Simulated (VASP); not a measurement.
# GaPt (P2_13) in VASP: further runs

Runs on GaPt. Level: PBEsol. Tasks: single point.

All numbers are computed with VASP 6.6.1; they aren't measurements. Logs are shortened: lines on timing, memory, paths and dates and some standing lists are left out, and cuts for length are marked.

**1. The cell of the first run**

Symmetry: P2_13, No. 198, cubic system. The conventional cell has a = 4.821 Å, b = 4.821 Å, c = 4.821 Å, α = 90.00°, β = 90.00°, γ = 90.00°. Within 3.4 Å of Ga (site symmetry 3) lie 7 Pt at 2.55 to 2.62 Å and 6 Ga at 2.98 Å. Pt (site symmetry 3) has 7 Ga at 2.55 to 2.62 Å and 6 Pt at 2.97 Å within 3.4 Å.

**2. Single point, PBEsol**

Input file INCAR:

```
PREC = Accurate
ENCUT = 520
EDIFF = 1E-7
ISMEAR = 1
SIGMA = 0.15
LREAL = False
LASPH = True
NELM = 100
ALGO = Normal
ISIF = 2
LWAVE = False
LCHARG = False
GGA = PS
NBANDS = 56
```

Input file KPOINTS:

```
Automatic mesh
0
Gamma
  6 6 6
```

Input file POSCAR:

```
GaPt
1.0
    4.8213954809      0.0000000000      0.0000000000
    0.0000000000      4.8213954809      0.0000000000
    0.0000000000      0.0000000000      4.8213954809
Ga Pt
4 4
Direct
    0.0929800000      0.0929800000      0.0929800000
    0.4070200000      0.9070200000      0.5929800000
    0.9070200000      0.5929800000      0.4070200000
    0.5929800000      0.4070200000      0.9070200000
    0.3994300000      0.3994300000      0.3994300000
    0.1005700000      0.6005700000      0.8994300000
    0.6005700000      0.8994300000      0.1005700000
    0.8994300000      0.1005700000      0.6005700000
```

Potentials or basis: VASP PAW PBE potentials, release 64 (Ga_d, Pt).

Launch:

```bash
$ cat potpaw_PBE.64/Ga_d/POTCAR potpaw_PBE.64/Pt/POTCAR > POTCAR
$ mpirun -np 1 vasp_std > vasp.out
```

OUTCAR:

```text
PREC = Accurate
   ENCUT = 520
   EDIFF = 1E-7
   ISMEAR = 1
   LREAL = False
   LASPH = True
   NELM = 100
   ISIF = 2
   GGA = PS

 ion  position               nearest neighbor table
   1  0.093  0.093  0.093-   6 2.55   7 2.55   8 2.55   5 2.56   6 2.62   8 2.62   7 2.62
   2  0.407  0.907  0.593-   5 2.55   7 2.55   8 2.55   6 2.56   7 2.62   5 2.62   8 2.62
   3  0.907  0.593  0.407-   5 2.55   6 2.55   8 2.55   7 2.56   8 2.62   6 2.62   5 2.62
   4  0.593  0.407  0.907-   5 2.55   6 2.55   7 2.55   8 2.56   6 2.62   5 2.62   7 2.62
   5  0.399  0.399  0.399-   2 2.55   3 2.55   4 2.55   1 2.56   2 2.62   4 2.62   3 2.62   6 2.97
                             7 2.97   8 2.97   6 2.97   7 2.97   8 2.97
   6  0.101  0.601  0.899-   1 2.55   3 2.55   4 2.55   2 2.56   3 2.62   1 2.62   4 2.62   8 2.97
                             5 2.97   5 2.97   8 2.97   7 2.97   7 2.97
   7  0.601  0.899  0.101-   1 2.55   2 2.55   4 2.55   3 2.56   4 2.62   2 2.62   1 2.62   8 2.97
                             5 2.97   8 2.97   5 2.97   6 2.97   6 2.97
   8  0.899  0.101  0.601-   1 2.55   2 2.55   3 2.55   4 2.56   2 2.62   1 2.62   3 2.62   7 2.97
                             5 2.97   7 2.97   6 2.97   6 2.97   5 2.97

  LATTYP: Found a simple cubic cell.
 ALAT       =     4.8213954809

  Lattice vectors:

 A1 = (   4.8213954809,   0.0000000000,   0.0000000000)
 A2 = (   0.0000000000,   4.8213954809,   0.0000000000)
 A3 = (   0.0000000000,   0.0000000000,   4.8213954809)

Analysis of symmetry for initial positions (statically):
=====================================================================
 Subroutine PRICEL returns:
 Original cell was already a primitive cell.

 Routine SETGRP: Setting up the symmetry group for a
 simple cubic supercell.

 Subroutine GETGRP returns: Found 12 space group operations
 (whereof  3 operations were pure point group operations)
 out of a pool of 48 trial point group operations.

The static configuration has the point symmetry C_3 .
 The point group associated with its full space group is T   .

Analysis of symmetry for dynamics (positions and initial velocities):
=====================================================================
 Subroutine PRICEL returns:
 Original cell was already a primitive cell.

 Routine SETGRP: Setting up the symmetry group for a
[... 119 lines left out ...]
   LREAL  =      F    real-space projection
   EDIFFG = 0.1E-05   stopping-criterion for IOM
   NSW    =      0    number of steps for IOM
   IBRION =     -1    ionic relax: 0-MD 1-quasi-New 2-CG
   NFREE  =      0    steps in history (QN), initial steepest desc. (CG)
   ISIF   =      2    stress and relaxation
   ISYM   =      2    0-nonsym 1-usesym 2-fastsym
   POTIM  = 0.5000    time-step for ionic-motion
   TEBEG  =    0.0;   TEEND  =   0.0 temperature during run
   PSTRESS=    0.0 pullay stress
   NELECT =      92.0000    total number of electrons
   NUPDOWN=      -1.0000    fix difference up-down
   EMIN   =  10.00;   EMAX   =-10.00  energy-range for DOS
   EFERMI =   0.00;   METHOD = LEGACY
   ISMEAR =     1;   SIGMA  =   0.15  broadening in eV -4-tet -1-fermi 0-gaus
   EFERMI_NEDOS =   21; number of points for ismear=-14 and -15
   IALGO  =     38    algorithm
   IMIX   =      4    mixing-type and parameters
     AMIX     =   0.40;   BMIX     =  1.00
     AMIX_MAG =   1.60;   BMIX_MAG =  1.00
  volume/ion in A,a.u.               =      14.01        94.54
  Fermi-wavevector in a.u.,A,eV,Ry     =   1.532844  2.896656 31.968403  2.349611
  Thomas-Fermi vector in A             =   2.639994
   LORBIT       =      0    0 simple, 1 ext, 2 COOP (PROOUT), +10 PAW based schemes
   GGA     = PS    functional components
   LHFCALC =     F    Hartree Fock is set to
   AEXX    =    0.0000 exact exchange contribution
   IVDW    =     0    specifies the selected vdW correction
   LEPSILON=     F    determine dielectric tensor
   LRPA    =     F    only Hartree local field effects (RPA)
 non-spin polarized calculation
 Methfessel and Paxton  Order N= 1 SIGMA  =   0.15
  energy-cutoff  :      520.00
  volume of cell :      112.08
 maximum number of plane-waves:      3040
   NGX = 17   NGY = 17   NGZ = 17

 number of electron      91.9999984 magnetization

 Free energy of the ion-electron system (eV)
  ---------------------------------------------------
  ext. energy  EPLUGINS =         0.00000000
  ---------------------------------------------------
  free energy    TOTEN  =       -46.35821949 eV

  energy without entropy =      -46.35703474  energy(sigma->0) =      -46.35782457

 E-fermi :  10.5564     XC(G=0): -13.3935

 val. band max:       10.5090155866   @ k =   0.1667   0.1667   0.1667
 cond. band min:      10.5646253224   @ k =   0.1667   0.1667   0.0000
 fundamental gap:      0.0556097358
 Fermi energy:        10.5563840363

 k-point     1 :       0.0000    0.0000    0.0000
  band No.  band energies     occupation
      1      -4.6337      2.00000
      2      -4.6337      2.00000
      3      -4.6337      2.00000
      4      -4.6137      2.00000
      5      -4.6137      2.00000
      6      -4.6137      2.00000
[... 1405 lines left out ...]
     55      17.7835      0.00000
     56      17.7835      0.00000

------------------------ aborting loop because EDIFF is reached ----------------------------------------

  FORCE on cell =-STRESS in cart. coord.  units (eV):
  Direction    XX          YY          ZZ          XY          YZ          ZX
  --------------------------------------------------------------------------------------
  -------------------------------------------------------------------------------------
  Total        7.9978163      7.9978163      7.9978163      0.0000000      0.0000000     -0.0000000
  in kB      114.3309300    114.3309300    114.3309300      0.0000000      0.0000000     -0.0000000
  external PRESSURE =     114.3309300 kB  Pullay stress =       0.0000000 kB

 VOLUME and BASIS-vectors are now :
 -----------------------------------------------------------------------------
  energy-cutoff  :      520.00
  volume of cell :      112.08
      direct lattice vectors                 reciprocal lattice vectors
     4.821395481  0.000000000  0.000000000     0.207408831  0.000000000  0.000000000
     0.000000000  4.821395481  0.000000000     0.000000000  0.207408831  0.000000000
     0.000000000  0.000000000  4.821395481     0.000000000  0.000000000  0.207408831

 POSITION                                       TOTAL-FORCE (eV/Angst)
 -----------------------------------------------------------------------------------
      0.44829      0.44829      0.44829         0.060791      0.060791      0.060791
      1.96240      4.37310      2.85899        -0.060791     -0.060791      0.060791
      4.37310      2.85899      1.96240        -0.060791      0.060791     -0.060791
      2.85899      1.96240      4.37310         0.060791     -0.060791     -0.060791
      1.92581      1.92581      1.92581         0.016980      0.016980      0.016980
      0.48489      2.89559      4.33651        -0.016980     -0.016980      0.016980
      2.89559      4.33651      0.48489        -0.016980      0.016980     -0.016980
      4.33651      0.48489      2.89559         0.016980     -0.016980     -0.016980
 -----------------------------------------------------------------------------------
    total drift:                                0.000000      0.000000      0.000000

  FREE ENERGIE OF THE ION-ELECTRON SYSTEM (eV)
  ---------------------------------------------------
  free  energy   TOTEN  =       -46.3582194909 eV

  energy  without entropy=      -46.3570347428  energy(sigma->0) =      -46.35782457
```

OSZICAR:

```text
N       E                     dE             d eps       ncg     rms          rms(c)
DAV:   1     0.107846075079E+04    0.10785E+04   -0.39459E+04  3064   0.294E+03
DAV:   2     0.149711888884E+03   -0.92875E+03   -0.88388E+03  2728   0.815E+02
DAV:   3    -0.365609925786E+02   -0.18627E+03   -0.17597E+03  3008   0.228E+02
DAV:   4    -0.481195352097E+02   -0.11559E+02   -0.11287E+02  3168   0.594E+01
DAV:   5    -0.485428132109E+02   -0.42328E+00   -0.42277E+00  3624   0.115E+01    0.240E+01
DAV:   6    -0.466528095402E+02    0.18900E+01   -0.59352E+00  3000   0.127E+01    0.106E+01
DAV:   7    -0.464168227662E+02    0.23599E+00   -0.40401E-01  4112   0.783E+00    0.501E+00
DAV:   8    -0.463596475568E+02    0.57175E-01   -0.10997E-01  3560   0.165E+00    0.523E-01
DAV:   9    -0.463581983228E+02    0.14492E-02   -0.15251E-02  3168   0.144E+00    0.132E-01
DAV:  10    -0.463582196930E+02   -0.21370E-04   -0.16570E-03  3192   0.332E-01    0.422E-02
DAV:  11    -0.463582153209E+02    0.43721E-05   -0.25612E-04  3280   0.155E-01    0.169E-02
DAV:  12    -0.463582203425E+02   -0.50216E-05   -0.42950E-05  4360   0.484E-02    0.986E-03
DAV:  13    -0.463582197117E+02    0.63083E-06   -0.28407E-06  3376   0.177E-02    0.197E-03
DAV:  14    -0.463582194986E+02    0.21302E-06   -0.39516E-07  2296   0.522E-03    0.757E-04
DAV:  15    -0.463582194909E+02    0.76980E-08   -0.55531E-08  1720   0.144E-03
   1 F= -.46358219E+02 E0= -.46357825E+02  d E =-.118475E-02
```

stdout:

```text
POSCAR found type information on POSCAR GaPt
 POSCAR found :  2 types and       8 ions
 scaLAPACK will be used
 -----------------------------------------------------------------------------
|                                                                             |
|                                                                             |
|     You enforced a specific xc type in the INCAR file but a different       |
|     I HOPE YOU KNOW WHAT YOU ARE DOING!                                     |
|                                                                             |
 -----------------------------------------------------------------------------

 LDA part: xc-table for (Slater+PW92), standard interpolation
 POSCAR, INCAR and KPOINTS ok, starting setup
 FFT: planning ... GRIDC
 FFT: planning ... GRID_SOFT
 FFT: planning ... GRID
 WAVECAR not read
 entering main loop
```

Wall time 2.1 min (1 thread of Intel Xeon Platinum 8259CL at 2.50GHz (Skylake/Cascade Lake), shared host); peak memory 0.27 GiB.

What came out:

* Free energy: -46.3582 eV
* Pressure: 11.4 GPa
* Largest force: 0.105 eV/Å
* Band gap on the k mesh: zero (bands 46 and 47 overlap by 1.20 eV)

Forces in eV/Å, atoms in the order of the input:
```
Ga   0.061  0.061  0.061
Ga  -0.061 -0.061  0.061
Ga  -0.061  0.061 -0.061
Ga   0.061 -0.061 -0.061
Pt   0.017  0.017  0.017
Pt  -0.017 -0.017  0.017
Pt  -0.017  0.017 -0.017
Pt   0.017 -0.017 -0.017
```

Caveat: the cell stands under pressure; the PAW data sets were made with another functional, which shifts forces and pressure a little; spin-orbit coupling is left out, which moves the levels of the heavy elements.

**3. Single point, PBEsol**

This run uses another cell than the first one, of 14.31 Å³/atom.

Input file INCAR:

```
SYSTEM = GaPt
ALGO = Normal
EDIFF = 1E-6
ENCUT = 520
GGA = PS
ISIF = 2
ISMEAR = 1
LASPH = .TRUE.
LCHARG = .TRUE.
LELF = .TRUE.
LREAL = .FALSE.
LVHAR = .TRUE.
LWAVE = .FALSE.
NBANDS = 56
NELM = 100
PREC = Accurate
SIGMA = 0.15
```

Input file KPOINTS:

```
k-points
0
G
  6 6 6
  0 0 0
```

Changes to POSCAR since step 2:

```diff
@@ -2,5 +2,5 @@
 1.0
-    4.8213954809      0.0000000000      0.0000000000
-    0.0000000000      4.8213954809      0.0000000000
-    0.0000000000      0.0000000000      4.8213954809
+    4.8553500889      0.0000000000      0.0000000000
+    0.0000000000      4.8553500889      0.0000000000
+    0.0000000000      0.0000000000      4.8553500889
 Ga Pt
```

Potentials or basis: VASP PAW PBE potentials, release 64 (Ga_d, Pt).

Launch:

```bash
$ cat potpaw_PBE.64/Ga_d/POTCAR potpaw_PBE.64/Pt/POTCAR > POTCAR
$ mpirun -np 1 vasp_std > vasp.out
```

Run time: 1.9 min. Hardware: 1 thread of Intel Xeon Platinum 8259CL at 2.50GHz (Skylake/Cascade Lake), shared host; peak memory 0.28 GiB.

Results (log left out):

```
Free energy            : -46.4906 eV
Pressure               : 6.3 GPa
Largest force          : 0.071 eV/Å
Band gap on the k mesh : zero (bands 46 and 47 overlap by 1.20 eV)
```

Forces in eV/Å, atoms in the order of the input:
```
Ga   0.041  0.041  0.041
Ga  -0.041 -0.041  0.041
Ga  -0.041  0.041 -0.041
Ga   0.041 -0.041 -0.041
Pt  -0.001 -0.001 -0.001
Pt   0.001  0.001 -0.001
Pt   0.001 -0.001  0.001
Pt  -0.001  0.001  0.001
```

Levels at points of the mesh, in eV from the Fermi level:
| k point | band 43 | band 44 | band 45 | band 46 | band 47 | band 48 | band 49 | band 50 |
| --- | --- | --- | --- | --- | --- | --- | --- | --- |
| (0.00, 0.00, 0.00) | -1.63 | -1.63 | -0.28 | -0.28 | -0.28 | 3.27 | 3.27 | 3.27 |
| (0.50, 0.00, 0.00) | -1.61 | -1.61 | -0.77 | -0.77 | 1.28 | 1.28 | 2.01 | 2.01 |
| (0.50, 0.50, 0.00) | -2.21 | -2.21 | 0.24 | 0.24 | 0.78 | 0.78 | 2.58 | 2.58 |
| (0.50, 0.50, 0.50) | -2.45 | -2.45 | -0.96 | -0.96 | -0.96 | -0.96 | 5.64 | 5.64 |

Caveat: the cell stands under pressure; the PAW data sets were made with another functional, which shifts forces and pressure a little; spin-orbit coupling is left out, which moves the levels of the heavy elements.

(Continued in part 2 of 2.)

The gap in the log of VASP goes by the Fermi energy; the results here count the filled bands.